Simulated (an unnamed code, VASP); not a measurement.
# WSe2: VASP beside the unnamed code, part 2 of 2

One calculation is typed for both programs; each brings its own data sets. How far apart do they land? The structure shown is the end of the unnamed-code relaxation below.

VASP 6.6.1 and the unnamed code.

So far: The structure; the unnamed code: relaxation, PBEsol with D3(BJ); VASP: single point, PBEsol with D3(BJ).

### 3. VASP: single point, PBEsol with D3(BJ) (continued)

Level of this step: PBEsol with D3(BJ), no spin polarisation; plane waves and PAW (Se, W) (VASP).

Numbers of over 12 decimals in the logs are rounded to 6 here.

From OUTCAR (step 3):

```text
ion  position               nearest neighbor table
   1  0.667  0.333  0.744-   7 2.51   7 2.51   7 2.51
   2  0.667  0.333  0.640-   7 2.51   7 2.51   7 2.51
   3  0.333  0.667  0.552-   8 2.51   8 2.51   8 2.51
   4  0.333  0.667  0.448-   8 2.51   8 2.51   8 2.51
   5  0.667  0.333  0.360-   9 2.51   9 2.51   9 2.51
   6  0.667  0.333  0.256-   9 2.51   9 2.51   9 2.51
   7  0.333  0.667  0.692-   1 2.51   1 2.51   1 2.51   2 2.51   2 2.51   2 2.51
   8  0.667  0.333  0.500-   3 2.51   4 2.51   3 2.51   4 2.51   3 2.51   4 2.51
   9  0.333  0.667  0.308-   6 2.51   6 2.51   6 2.51   5 2.51   5 2.51   5 2.51

  LATTYP: Found a hexagonal cell.
 ALAT       =     3.2337793527
 C/A-ratio  =     9.9933410648

 Subroutine GETGRP returns: Found 12 space group operations
 (whereof 12 operations were pure point group operations)

The static configuration has the point symmetry D_3h.

 Found     19 irreducible k-points:

   k-points           NKPTS =     19   k-points in BZ     NKDIM =     19   number of bands    NBANDS=     36

   dimension x,y,z NGX =    28 NGY =   28 NGZ =  270
   dimension x,y,z NGXF=    56 NGYF=   56 NGZF=  540

   ENCUT  =  600.0 eV  44.10 Ry    6.64 a.u.   6.46  6.46 64.54*2*pi/ulx,y,z

   NELECT =      54.0000    total number of electrons

 k-points in reciprocal lattice and weights: Automatic mesh
   0.00000000  0.00000000  0.00000000       0.007
   0.08333333 -0.00000000  0.00000000       0.042
   0.16666667  0.00000000  0.00000000       0.042
   0.25000000  0.00000000  0.00000000       0.042
   0.33333333 -0.00000000  0.00000000       0.042
   0.41666667 -0.00000000  0.00000000       0.042
   0.50000000  0.00000000  0.00000000       0.021
   0.08333333  0.08333333  0.00000000       0.042
   0.16666667  0.08333333  0.00000000       0.083
[...]
0.33333333  0.25000000  0.00000000       0.083
   0.33333333  0.33333333  0.00000000       0.014

 average (electrostatic) potential at core
       1 -56.9358       2 -56.9721       3 -56.9861       4 -56.9861       5 -56.9721
       6 -56.9358       7 -44.1476       8 -44.1494       9 -44.1476

 E-fermi :   1.9137

 k-point     1 :       0.0000    0.0000    0.0000
  band No.  band energies     occupation
    ...
     23       0.0350      2.00000
     24       0.0350      2.00000
     25       0.2971      2.00000
     26       1.1892      2.00000
     27       1.4492      2.00000
     28       4.1846      0.00000
     29       4.1846      0.00000
     30       4.1938      0.00000
     31       4.1938      0.00000
     32       4.2848      0.00000
    ...

 k-point     2 :       0.0833   -0.0000    0.0000
  band No.  band energies     occupation
    ...
     23      -0.0507      2.00000
     24       0.1550      2.00000
     25       0.3350      2.00000
     26       1.0991      2.00000
     27       1.2584      2.00000
     28       3.9632      0.00000
     29       3.9856      0.00000
     30       4.0097      0.00000
     31       4.0114      0.00000
     32       4.0629      0.00000
    ...

 k-point     3 :       0.1667    0.0000    0.0000
  band No.  band energies     occupation
    ...
     23      -0.2712      2.00000
     24       0.0812      2.00000
     25       0.2908      2.00000
     26       0.6615      2.00000
     27       0.6926      2.00000
     28       3.1768      0.00000
     29       3.3584      0.00000
     30       3.6036      0.00000
     31       3.7386      0.00000
     32       3.7478      0.00000
    ...

 Edisp (eV)   -3.70880

  Total      -0.23123    -0.23123    -0.13931    -0.00000     0.00000     0.00000
  in kB      -1.26585    -1.26585    -0.76264    -0.00000     0.00000     0.00000
  external pressure =       -1.10 kB  Pullay stress =        0.00 kB

  energy-cutoff  :      600.00
  volume of cell :      292.67
      direct lattice vectors                 reciprocal lattice vectors
     3.233779353  0.000000000  0.000000000     0.309235693  0.178537311  0.000000000
    -1.616889676  2.800535070  0.000000000     0.000000000  0.357074622  0.000000000
     0.000000000  0.000000000 32.316260000     0.000000000  0.000000000  0.030944175

 POSITION                                       TOTAL-FORCE (eV/Angst)
 -----------------------------------------------------------------------------------
      1.61689      0.93351     24.05102         0.000000      0.000000     -0.010037
      1.61689      0.93351     20.68733        -0.000000      0.000000      0.010106
     -0.00000      1.86702     17.83817         0.000000     -0.000000     -0.008012
     -0.00000      1.86702     14.47809         0.000000     -0.000000      0.008012
      1.61689      0.93351     11.62893        -0.000000     -0.000000     -0.010106
      1.61689      0.93351      8.26524        -0.000000      0.000000      0.010037
     -0.00000      1.86702     22.36958        -0.000000     -0.000000     -0.000885
      1.61689      0.93351     16.15813        -0.000000      0.000000      0.000000
     -0.00000      1.86702      9.94668        -0.000000     -0.000000      0.000885
 -----------------------------------------------------------------------------------
    total drift:                                0.000000     -0.000000     -0.000000

  FREE ENERGIE OF THE ION-ELECTRON SYSTEM (eV)
  ---------------------------------------------------
  free  energy   TOTEN  =       -73.5860051384 eV

  energy  without entropy=      -73.5860051383  energy(sigma->0) =      -73.58600514

 total charge
# of ion       s       p       d       tot
------------------------------------------
    1        1.476   2.357   0.073   3.907
    2        1.479   2.352   0.078   3.909
    3        1.479   2.352   0.078   3.909
    4        1.479   2.352   0.078   3.909
    5        1.479   2.352   0.078   3.909
    6        1.476   2.357   0.073   3.907
    7        0.545   0.650   4.268   5.463
    8        0.546   0.650   4.274   5.470
    9        0.545   0.650   4.268   5.463
--------------------------------------------------
tot         10.505  16.072  13.269  39.846

[... 3 further parts left out ...]
```

This run has no spin polarisation, so a moment on W, if there is one, isn't seen.

### 4. Comparison

Known differences besides the potentials themselves: the data sets hold 138 valence electrons in the unnamed code (on its default PAW (the set named soft_2) files) and 54 in VASP; the cutoff is 420 eV in the unnamed code and 600 eV in VASP; the unnamed code makes its cores anew for this functional, VASP keeps those of its PBE data sets; the unnamed code's pressure holds a Pulay correction, VASP's none. Total energies have different zeros and are not compared.

The two programs side by side:

| quantity | unnamed code | VASP | difference |
| --- | --- | --- | --- |
| pressure (GPa) | -0.01 | -0.11 | +0.10 |
| gap on the k mesh (eV) | 0.928 | 0.929 | -0.001 |

The largest component of a force difference here is 11 meV/Å. A gap on the mesh is an upper bound, since the band edges may lie between its points; neither run holds spin-orbit coupling, which can move the band edges of a compound of W. Where the cell holds vacuum, a pressure given here is an average over it and none of the material.

### 5. What came out

| Quantity | Value |
| --- | --- |
| difference in gap on the k mesh (single point, PBEsol with D3(BJ)) | -6.8e-4 eV |

In words: The difference in gap on the k mesh is -6.8e-4 eV (single point, PBEsol with D3(BJ)), within the 0.08 eV picked in this series as the mark of a large difference. The data sets hold unlike numbers of valence electrons (138 in the unnamed code and 54 in VASP), so part of the differences may come from the potentials. How closely two codes agree says nothing of how well the functional describes the real material.

Measured cost of the runs behind these results (PBEsol+D3(BJ), WSe2, 9 atoms, k-mesh 12×12×1), on shared hosts:

| program | run | cutoff | hardware | wall time |
| --- | --- | --- | --- | --- |
| VASP | SCF | 600 eV | 2 MPI ranks of Intel Xeon Platinum 8488C (Sapphire Rapids) | not given |
| unnamed code | cell relaxation | 420 eV | 4 threads of Intel Xeon at 2.50GHz (Skylake/Cascade Lake) | 2.8 min |

[Lines on the potential files, build, host, timing and source positions are cut from VASP's logs without a mark.]

[Logs are printed without paths, hosts, clocks, repeated set-up lines and the standing remarks that a program may print on its own settings, such as how far it seeks lower states.]

[Hosts, paths, dates, database ids (printed as entryN), source tags and the programs' standing remarks are cut or masked in the printed files.]

[VASP runs that did not converge can be left out without a line of their own.]
